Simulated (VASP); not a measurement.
# Na2S: Na into a neighbouring Na vacancy, part 5 of 5

How hard is this move in Na2S: Na into a neighbouring Na vacancy? Both ends are relaxed first, then a band of images between them. The start is a cell from a database of measured crystal structures.

VASP 6.6.1; PBEsol; plane waves and PAW (S, Na).

So far. Step 3 (Relax the start): The run ended after 12 ionic steps, 0.516 eV below its first step, once the forces on the free atoms met EDIFFG = -0.05. Step 4 (Relax the end): The run ended after 11 ionic steps, 0.541 eV below its first step, once the forces on the free atoms met EDIFFG = -0.05.

The database entry behind the starting cell differs from later determinations by our own check (about 0.15 % long), so it need not match the best structure at ambient conditions.

## 5. Nudged elastic band (continued)

Parts of OUTCAR (step 5):

```text
NELECT = 96

 ion  position               nearest neighbor table
   1  1.000  1.000  0.001-  23 2.79  24 2.80  26 2.81  17 2.81  21 2.81  20 2.81  30 2.91  27 2.91

  tangential force (eV/A)        -0.312043
  left and right image   0.735664  0.735150 A

  tangential force (eV/A)        -0.306202
  left and right image   0.741883  0.741152 A

 E-fermi :   0.8084

 k-point     1 :       0.0000    0.0000    0.0000
  band No.  band energies     occupation
    ...
     44       0.3266      2.00000
     45       0.3532      2.00000
     46       0.4485      2.00000
     47       0.4751      2.00000
     48       0.5569      2.00000
     49       2.8376      0.00000
     50       4.1128      0.00000
     51       4.4645      0.00000
     52       4.5522      0.00000
     53       4.5608      0.00000
    ...

 POSITION                                       TOTAL-FORCE (eV/Angst)
 -----------------------------------------------------------------------------------
      6.47421      6.47276     12.97487         0.007758      0.006910      0.011235
      9.68886      9.68918     13.01535         0.015838      0.013632      0.043139
     12.99135     12.98793     12.94935        -0.009033     -0.005663      0.019951
      3.25536      6.49552      9.68686         0.006178     -0.017400      0.008095
      6.61371      9.59164      9.70875        -0.012751      0.025178      0.002275
      9.68808      6.45509      3.27476         0.009576     -0.009837      0.015734
      6.49761      3.25348      9.68813        -0.016471      0.005071      0.006479
      9.59207      6.61391      9.70991         0.023920     -0.014520      0.000812
      6.45827      9.68464      3.27497        -0.011193      0.009062      0.013846
     12.86156     12.85886      6.56066        -0.015720     -0.014646      0.011173
      6.54417      6.54330      6.49915         0.005408      0.004463      0.009032
      9.72837      9.72472      6.43716        -0.000615      0.002780     -0.006011
      8.09643      8.09278      4.86527        -0.001955      0.000036     -0.004043
     11.33264     11.32985      4.86309         0.005067      0.006893      0.002585
      8.13504      4.91645      8.07201        -0.029440      0.013835      0.036831
     11.31093      8.05087      8.07038        -0.000852      0.018604      0.017375
     14.54262     11.32456      8.11372        -0.009426     -0.002533      0.012650
      4.91655      8.13502      8.07139         0.014837     -0.030599      0.037031
      8.05473     11.30778      8.07043         0.016247      0.000280      0.016111
     11.32745     14.54074      8.11289        -0.002158     -0.010566      0.012677
      8.09232      8.09305     11.38675         0.009089      0.006892     -0.022205
     11.29651     11.29463     11.52680         0.002540      0.002319      0.002840
     14.62836     14.62675     11.26501         0.002054      0.001759      0.003438
      1.61955      1.61864      1.62028         0.005449      0.004620      0.034076
[...]
-----------------------------------------------------------------------------------
    total drift:                                0.013260      0.009675      0.008906

  FREE ENERGIE OF THE ION-ELECTRON SYSTEM (eV)
  ---------------------------------------------------
  free  energy   TOTEN  =      -120.1709262856 eV

  energy  without entropy=     -120.1709262856  energy(sigma->0) =     -120.17092629

  tangential force (eV/A)        -0.301437
  left and right image   0.746404  0.744941 A

[... 6 parts as in an earlier step ...]

[... 5 further parts left out ...]
```

Images along the path:

```
image  path (A)  energy (eV)    Na25: x, y, z (Å)
    0     0.000       0.0000  4.849, 4.846, 1.858
    1     0.746       0.1485  4.843, 4.844, 2.523
    2     1.491       0.2923  4.858, 4.859, 3.233
    3     2.236       0.1492  4.870, 4.870, 3.943
    4     2.983       0.0002  4.867, 4.867, 4.605
```

Numbers from this step:

| Quantity | Value |
| --- | --- |
| electronic cycles | 95 |
| path length | 2.983 Å |
| barrier | 0.2923 eV |
| barrier in the reverse direction | 0.2920 eV |
| barrier from a spline through the images | 0.2923 eV |
| reaction energy | 2.30e-4 eV |

What the program prints for this run, and its count of cycles, belong to image 1; the force that counts for the threshold is the band's, across the path.

## 6. What came out

```json
{
  "hop": "Na into a neighbouring Na vacancy",
  "barrier": "0.292 eV",
  "barrier in the reverse direction": "0.292 eV",
  "barrier from a spline through the images": "0.292 eV",
  "reaction energy": "2.3e-4 eV",
  "path length": "2.98 Å"
}
```

**Reading.** The barrier is 0.29 eV forwards and 0.29 eV backwards. With an attempt frequency of 10¹³ per second, taken as a typical value, this barrier gives about 10^8 hops a second at 300 K. Both ends are alike and an image sits at the midpoint, which is the saddle if the path is symmetric. The band met its force threshold after 10 steps. Cell and mesh are small and were not tested. The band started on a straight line, so other routes may lie lower.

Measured cost of this study's runs, whether or not they are used above (VASP, PBEsol), all on 6 MPI ranks of Intel Xeon 6975P-C (Granite Rapids), shared host:

| run | formula | atoms | charge | k-mesh | cutoff | runs | wall time |
| --- | --- | --- | --- | --- | --- | --- | --- |
| cell relaxation | Na2S | 3 | 0 | 5×5×5 | 350 eV | 1 | 4.4 s |
| relaxation of atoms | Na23S12 | 35 | -1 | 2×2×1 | 280 eV | 2 | 81 to 99 s each |
| nudged elastic band | Na23S12 | 35 | -1 | 2×2×1 | 280 eV | 1 | 3.4 min |

[Lines on the potential files, build, host, timing and source positions are cut from VASP's logs without a mark.]

[Logs are printed without paths, hosts, clocks, repeated set-up lines and the standing remarks that a program may print on its own settings, such as how far it seeks lower states.]

[Hosts, paths, dates, database ids (printed as entryN), source tags and the programs' standing remarks are cut or masked in the printed files.]

[Runs that stopped without an error message from VASP are left out.]
